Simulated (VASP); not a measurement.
# SbS2NF6 (C2/m) in VASP: single point with PBEsol

Aim: the single point of SbS2NF6 with PBEsol.

Everything below comes from runs of VASP 6.6.1. Logs are shortened: lines on timing, memory, paths and dates and some standing lists are left out, and cuts for length are marked.

### 1 The cell of the first run

The structure is monoclinic, space group C2/m (No. 12). The conventional cell has a = 9.810 Å, b = 6.933 Å, c = 5.512 Å, α = 90.00°, β = 91.68°, γ = 90.00°. Within 2.5 Å of Sb (site symmetry 2/m) lie 6 F at 1.92 to 1.93 Å. Within 2.0 Å of S (site symmetry m) lie 1 N at 1.49 Å. Within 2.0 Å of N (site symmetry 2/m) lie 2 S at 1.49 Å. F (site symmetry m) has 1 Sb at 1.92 Å within 2.5 Å. Within 2.6 Å of F (site symmetry 1) lie 1 Sb at 1.93 Å.

### 2 Single point, PBEsol

INCAR reads:

```
  ALGO = Normal
  EDIFF = 1E-6
  ENCUT = 700
  GGA = PS
  GGA_COMPAT = False
  ISIF = 2
  ISMEAR = 0
  LASPH = True
  LCHARG = True
  LELF = True
  LREAL = False
  LVHAR = True
  LWAVE = False
  NBANDS = 48
  NELM = 120
  PREC = Accurate
  SIGMA = 0.1
```

KPOINTS reads:

```
k-points
0
Gamma
  4 4 4
```

POSCAR reads:

```
SbS2NF6
1.0
    4.9052270000     -3.4667420000      0.0000000000
    4.9052270000      3.4667420000      0.0000000000
   -0.1612350000      0.0000000000      5.5099870000
Sb S N F
1 2 1 6
Direct
    0.0000000000      0.0000000000      0.0000000000
    0.6401720000      0.6401720000      0.6134070000
    0.3598280000      0.3598280000      0.3865930000
    0.5000000000      0.5000000000      0.5000000000
    0.1132480000      0.1132480000      0.7219230000
    0.8867520000      0.8867520000      0.2780770000
    0.3094340000      0.9180400000      0.1489010000
    0.0819600000      0.6905660000      0.8510990000
    0.6905660000      0.0819600000      0.8510990000
    0.9180400000      0.3094340000      0.1489010000
```

Potentials or basis: VASP PAW PBE potentials, release 64 (Sb_d_GW, S, N, F).

Launch:

```
$ cat potpaw_PBE.64/Sb_d_GW/POTCAR potpaw_PBE.64/S/POTCAR potpaw_PBE.64/N/POTCAR potpaw_PBE.64/F/POTCAR > POTCAR
$ mpirun -np 1 vasp_std > vasp.out
```

OUTCAR:

```text
EDIFF = 1E-6
   ENCUT = 700
   GGA = PS
   ISIF = 2
   ISMEAR = 0
   LASPH = True
   LREAL = False
   NELM = 120
   PREC = Accurate

 ion  position               nearest neighbor table
   1  0.000  0.000  0.000-   5 1.92   6 1.92   7 1.93   8 1.93   9 1.93  10 1.93
   2  0.640  0.640  0.613-   4 1.49
   3  0.360  0.360  0.387-   4 1.49
   4  0.500  0.500  0.500-   2 1.49   3 1.49
   5  0.113  0.113  0.722-   1 1.92
   6  0.887  0.887  0.278-   1 1.92
   7  0.309  0.918  0.149-   1 1.93
   8  0.082  0.691  0.851-   1 1.93
   9  0.691  0.082  0.851-   1 1.93
  10  0.918  0.309  0.149-   1 1.93

  LATTYP: Found a base centered monoclinic cell.
 ALAT       =     9.8104540000
 B/A-ratio  =     0.7067444585
 C/A-ratio  =     0.5618848578
 COS(beta)  =    -0.0292497991

  Lattice vectors:

 A1 = (   4.9052270000,  -3.4667420000,   0.0000000000)
 A2 = (   4.9052270000,   3.4667420000,   0.0000000000)
 A3 = (  -0.1612350000,   0.0000000000,   5.5099870000)

Analysis of symmetry for initial positions (statically):
=====================================================================
 Subroutine PRICEL returns:
 Original cell was already a primitive cell.

 Routine SETGRP: Setting up the symmetry group for a
 base centered monoclinic supercell.

 Subroutine GETGRP returns: Found  4 space group operations
 (whereof  4 operations were pure point group operations)
 out of a pool of  4 trial point group operations.

The static configuration has the point symmetry C_2h.

Analysis of symmetry for dynamics (positions and initial velocities):
=====================================================================
 Subroutine PRICEL returns:
 Original cell was already a primitive cell.

 Routine SETGRP: Setting up the symmetry group for a
 base centered monoclinic supercell.

 Subroutine GETGRP returns: Found  4 space group operations
 (whereof  4 operations were pure point group operations)
 out of a pool of  4 trial point group operations.

The dynamic configuration has the point symmetry C_2h.

 Subroutine INISYM returns: Found  4 space group operations
 (whereof  4 operations are pure point group operations),
 and found     1 'primitive' translations

----------------------------------------------------------------------------------------

                                     Primitive cell

  volume of cell :     187.3964

  direct lattice vectors                    reciprocal lattice vectors
     4.905227000 -3.466742000  0.000000000     0.101932082 -0.144227635  0.002982769
     4.905227000  3.466742000  0.000000000     0.101932082  0.144227635  0.002982769
    -0.161235000  0.000000000  5.509987000     0.000000000  0.000000000  0.181488631

  length of vectors
     6.006625676  6.006625676  5.512345550     0.176637077  0.176637077  0.181488631

  position of ions in fractional coordinates (direct lattice)
     0.000000000  0.000000000  0.000000000
     0.640172000  0.640172000  0.613407000
     0.359828000  0.359828000  0.386593000
     0.500000000  0.500000000  0.500000000
     0.113248000  0.113248000  0.721923000
     0.886752000  0.886752000  0.278077000
     0.309434000  0.918040000  0.148901000
     0.081960000  0.690566000  0.851099000
     0.690566000  0.081960000  0.851099000
     0.918040000  0.309434000  0.148901000

  ion indices of the primitive-cell ions
   primitive index   ion index
                 1           1
                 2           2
                 3           3
                 4           4
                 5           5
                 6           6
                 7           7
                 8           8
                 9           9
                10          10

----------------------------------------------------------------------------------------

 KPOINTS: k-points

Automatic generation of k-mesh.
 Grid dimensions read from file:
 generate k-points for:    4    4    4

 Generating k-lattice:

  Cartesian coordinates                     Fractional coordinates (reciprocal lattice)
     0.025483020 -0.036056909  0.000745692     0.250000000  0.000000000 -0.000000000
     0.025483020  0.036056909  0.000745692     0.000000000  0.250000000 -0.000000000
     0.000000000  0.000000000  0.045372158     0.000000000  0.000000000  0.250000000

  Length of vectors
     0.044159269  0.044159269  0.045372158

  Shift w.r.t. Gamma in fractional coordinates (k-lattice)
     0.000000000  0.000000000  0.000000000

 Subroutine IBZKPT returns following result:
 ===========================================

 Found     24 irreducible k-points:

 Following reciprocal coordinates:
            Coordinates               Weight
  0.000000  0.000000  0.000000      1.000000
  0.250000  0.000000  0.000000      4.000000
  0.500000  0.000000  0.000000      2.000000
  0.250000  0.250000  0.000000      2.000000
  0.500000  0.250000  0.000000      4.000000
 -0.250000  0.250000  0.000000      2.000000
[... 16 lines left out ...]
 -0.250000  0.250000  0.500000      2.000000
  0.500000  0.500000  0.500000      1.000000
   k-points           NKPTS =     24   k-points in BZ     NKDIM =     24   number of bands    NBANDS=     48
   number of dos      NEDOS =    301   number of ions     NIONS =     10
   total plane-waves  NPLWV = 139968
   dimension x,y,z NGX =    54 NGY =   54 NGZ =   48
   dimension x,y,z NGXF=   108 NGYF=  108 NGZF=   96
   ions per type =               1   2   1   6
   NGX,Y,Z   is equivalent  to a cutoff of  14.95, 14.95, 14.48 a.u.
   NGXF,Y,Z  is equivalent  to a cutoff of  29.89, 29.89, 28.95 a.u.
 SYSTEM =  unknown system
   PREC   = accura    normal or accurate (medium, high low for compatibility)
   ISTART =      0    job   : 0-new  1-cont  2-samecut
   ICHARG =      2    charge: 1-file 2-atom 10-const
   ISPIN  =      1    spin polarized calculation?
   LNONCOLLINEAR =      F non collinear calculations
   LSORBIT =      F    spin-orbit coupling
   LASPH  =      T    aspherical Exc in radial PAW
   ENCUT  =  700.0 eV  51.45 Ry    7.17 a.u.  12.96 12.96 11.89*2*pi/ulx,y,z
   NELM   =    120;   NELMIN=  2; NELMDL= -5     # of ELM steps
   EDIFF  = 0.1E-05   stopping-criterion for ELM
   LREAL  =      F    real-space projection
   EDIFFG = 0.1E-04   stopping-criterion for IOM
   NSW    =      0    number of steps for IOM
   IBRION =     -1    ionic relax: 0-MD 1-quasi-New 2-CG
   NFREE  =      0    steps in history (QN), initial steepest desc. (CG)
   ISIF   =      2    stress and relaxation
   ISYM   =      2    0-nonsym 1-usesym 2-fastsym
   POTIM  = 0.5000    time-step for ionic-motion
   TEBEG  =    0.0;   TEEND  =   0.0 temperature during run
   PSTRESS=    0.0 pullay stress
   NELECT =      74.0000    total number of electrons
   NUPDOWN=      -1.0000    fix difference up-down
   EMIN   =  10.00;   EMAX   =-10.00  energy-range for DOS
   EFERMI =   0.00;   METHOD = LEGACY
   ISMEAR =     0;   SIGMA  =   0.10  broadening in eV -4-tet -1-fermi 0-gaus
   EFERMI_NEDOS =   21; number of points for ismear=-14 and -15
   IALGO  =     38    algorithm
   IMIX   =      4    mixing-type and parameters
     AMIX     =   0.40;   BMIX     =  1.00
     AMIX_MAG =   1.60;   BMIX_MAG =  1.00
  volume/ion in A,a.u.               =      18.74       126.46
  Fermi-wavevector in a.u.,A,eV,Ry     =   1.201061  2.269676 19.627045  1.442547
  Thomas-Fermi vector in A             =   2.336880
   LORBIT       =      0    0 simple, 1 ext, 2 COOP (PROOUT), +10 PAW based schemes
   GGA     = PS    functional components
   LHFCALC =     F    Hartree Fock is set to
   AEXX    =    0.0000 exact exchange contribution
   IVDW    =     0    specifies the selected vdW correction
   LEPSILON=     F    determine dielectric tensor
   LRPA    =     F    only Hartree local field effects (RPA)
 non-spin polarized calculation
 Gauss-broadening in eV      SIGMA  =   0.10
  energy-cutoff  :      700.00
  volume of cell :      187.40
 maximum number of plane-waves:      7906
 NGX is ok and might be reduce to    54
   NGX = 25   NGY = 25   NGZ = 23

 number of electron      74.0000009 magnetization

 Free energy of the ion-electron system (eV)
  ---------------------------------------------------
  ext. energy  EPLUGINS =         0.00000000
  ---------------------------------------------------
  free energy    TOTEN  =       -48.71594528 eV

  energy without entropy =      -48.71594528  energy(sigma->0) =      -48.71594528

 E-fermi :  -1.4302     XC(G=0):  -8.1285

 val. band max:       -1.9671603663   @ k =   0.5000   0.5000   0.0000
 cond. band min:       0.7049105158   @ k =   0.5000   0.5000   0.0000
 fundamental gap:      2.6720708821
 Fermi energy:        -1.4302474926

 k-point     1 :       0.0000    0.0000    0.0000
  band No.  band energies     occupation
      1     -30.1018      2.00000
      2     -30.0960      2.00000
      3     -29.6498      2.00000
      4     -29.6397      2.00000
      5     -29.6349      2.00000
      6     -23.7618      2.00000
[... 40 lines left out ...]
     47       8.3599      0.00000
     48       8.7942      0.00000

 k-point     2 :       0.2500    0.0000    0.0000
  band No.  band energies     occupation
      1     -30.1017      2.00000
      2     -30.0960      2.00000
      3     -29.6498      2.00000
      4     -29.6397      2.00000
      5     -29.6349      2.00000
      6     -23.7541      2.00000
[... 40 lines left out ...]
     47       8.2192      0.00000
     48       8.9924      0.00000

 k-point     3 :       0.5000    0.0000    0.0000
  band No.  band energies     occupation
      1     -30.1016      2.00000
      2     -30.0960      2.00000
      3     -29.6498      2.00000
      4     -29.6397      2.00000
      5     -29.6349      2.00000
      6     -23.7461      2.00000
[... 1060 lines left out ...]
     47       8.4724      0.00000
     48       9.4547      0.00000

 k-point    24 :       0.5000    0.5000    0.5000
  band No.  band energies     occupation
      1     -30.1014      2.00000
      2     -30.0960      2.00000
      3     -29.6498      2.00000
      4     -29.6397      2.00000
      5     -29.6348      2.00000
      6     -23.7114      2.00000
[... 40 lines left out ...]
     47       9.2719      0.00000
     48       9.4267      0.00000

------------------------ aborting loop because EDIFF is reached ----------------------------------------

  FORCE on cell =-STRESS in cart. coord.  units (eV):
  Direction    XX          YY          ZZ          XY          YZ          ZX
  --------------------------------------------------------------------------------------
  -------------------------------------------------------------------------------------
  Total       -2.3005275     -1.7117424     -1.8430794      0.0000000      0.0000000     -0.2413919
  in kB      -19.6687525    -14.6348340    -15.7577217      0.0000000      0.0000000     -2.0638209
  external PRESSURE =     -16.6871027 kB  Pullay stress =       0.0000000 kB

 VOLUME and BASIS-vectors are now :
 -----------------------------------------------------------------------------
  energy-cutoff  :      700.00
  volume of cell :      187.40
      direct lattice vectors                 reciprocal lattice vectors
     4.905227000 -3.466742000  0.000000000     0.101932082 -0.144227635  0.002982769
     4.905227000  3.466742000  0.000000000     0.101932082  0.144227635  0.002982769
    -0.161235000  0.000000000  5.509987000     0.000000000  0.000000000  0.181488631

 POSITION                                       TOTAL-FORCE (eV/Angst)
 -----------------------------------------------------------------------------------
      0.00000      0.00000      0.00000        -0.000000      0.000000      0.000000
      6.18148      0.00000      3.37986        -0.097410      0.000000     -0.064222
      3.46774      0.00000      2.13012         0.097410      0.000000      0.064222
      4.82461      0.00000      2.75499        -0.000000      0.000000      0.000000
      0.99462      0.00000      3.97779        -0.119585      0.000000      0.182820
      8.65460      0.00000      1.53220         0.119585      0.000000     -0.182820
      5.99703      2.10988      0.82044        -0.113351      0.164815     -0.070585
      3.65219      2.10988      4.68954         0.113351      0.164815      0.070585
      3.65219     -2.10988      4.68954         0.113351     -0.164815      0.070585
      5.99703     -2.10988      0.82044        -0.113351     -0.164815     -0.070585
 -----------------------------------------------------------------------------------
    total drift:                                0.000000     -0.000000     -0.000000

  FREE ENERGIE OF THE ION-ELECTRON SYSTEM (eV)
  ---------------------------------------------------
  free  energy   TOTEN  =       -48.7159452774 eV

  energy  without entropy=      -48.7159452774  energy(sigma->0) =      -48.71594528
```

Run time: 6.4 min. Hardware: 1 thread of Intel Xeon Platinum 8259CL at 2.50GHz (Skylake/Cascade Lake), shared host; peak memory 0.59 GiB.

Results:

```yaml
Free_energy: -48.7159 eV
Pressure: -1.7 GPa
Largest_force: 0.218 eV/Å
Band_gap_on_the_k_mesh: 2.67 eV
```

Forces on the atoms (eV/Å):
```
Sb   0.000  0.000  0.000
S   -0.097  0.000 -0.064
S    0.097  0.000  0.064
N    0.000  0.000  0.000
F   -0.120  0.000  0.183
F    0.120  0.000 -0.183
F   -0.113  0.165 -0.071
F    0.113  0.165  0.071
F    0.113 -0.165  0.071
F   -0.113 -0.165 -0.071
```

Levels at points of the mesh, in eV from the valence-band top:
```csv
k point,band 35,band 36,band 37,band 38,band 39,band 40
"(0.00, 0.00, 0.00)",-1.14,-0.19,-0.11,2.93,3.10,4.23
"(0.50, 0.00, 0.00)",-1.05,-0.26,-0.13,2.70,3.01,4.64
"(0.50, 0.50, 0.00)",-1.04,-0.11,0.00,2.67,2.84,4.45
"(0.00, 0.00, 0.50)",-1.03,-0.23,-0.21,2.77,3.09,4.71
"(0.50, 0.00, 0.50)",-1.02,-0.19,-0.08,2.69,3.01,4.67
"(0.50, 0.50, 0.50)",-1.01,-0.09,-0.03,2.74,2.81,4.80
```

Caveat: the PAW data sets were made with another functional, which shifts forces and pressure a little; spin-orbit coupling is left out, which moves the levels of the heavy elements. A k mesh can miss the band edges.
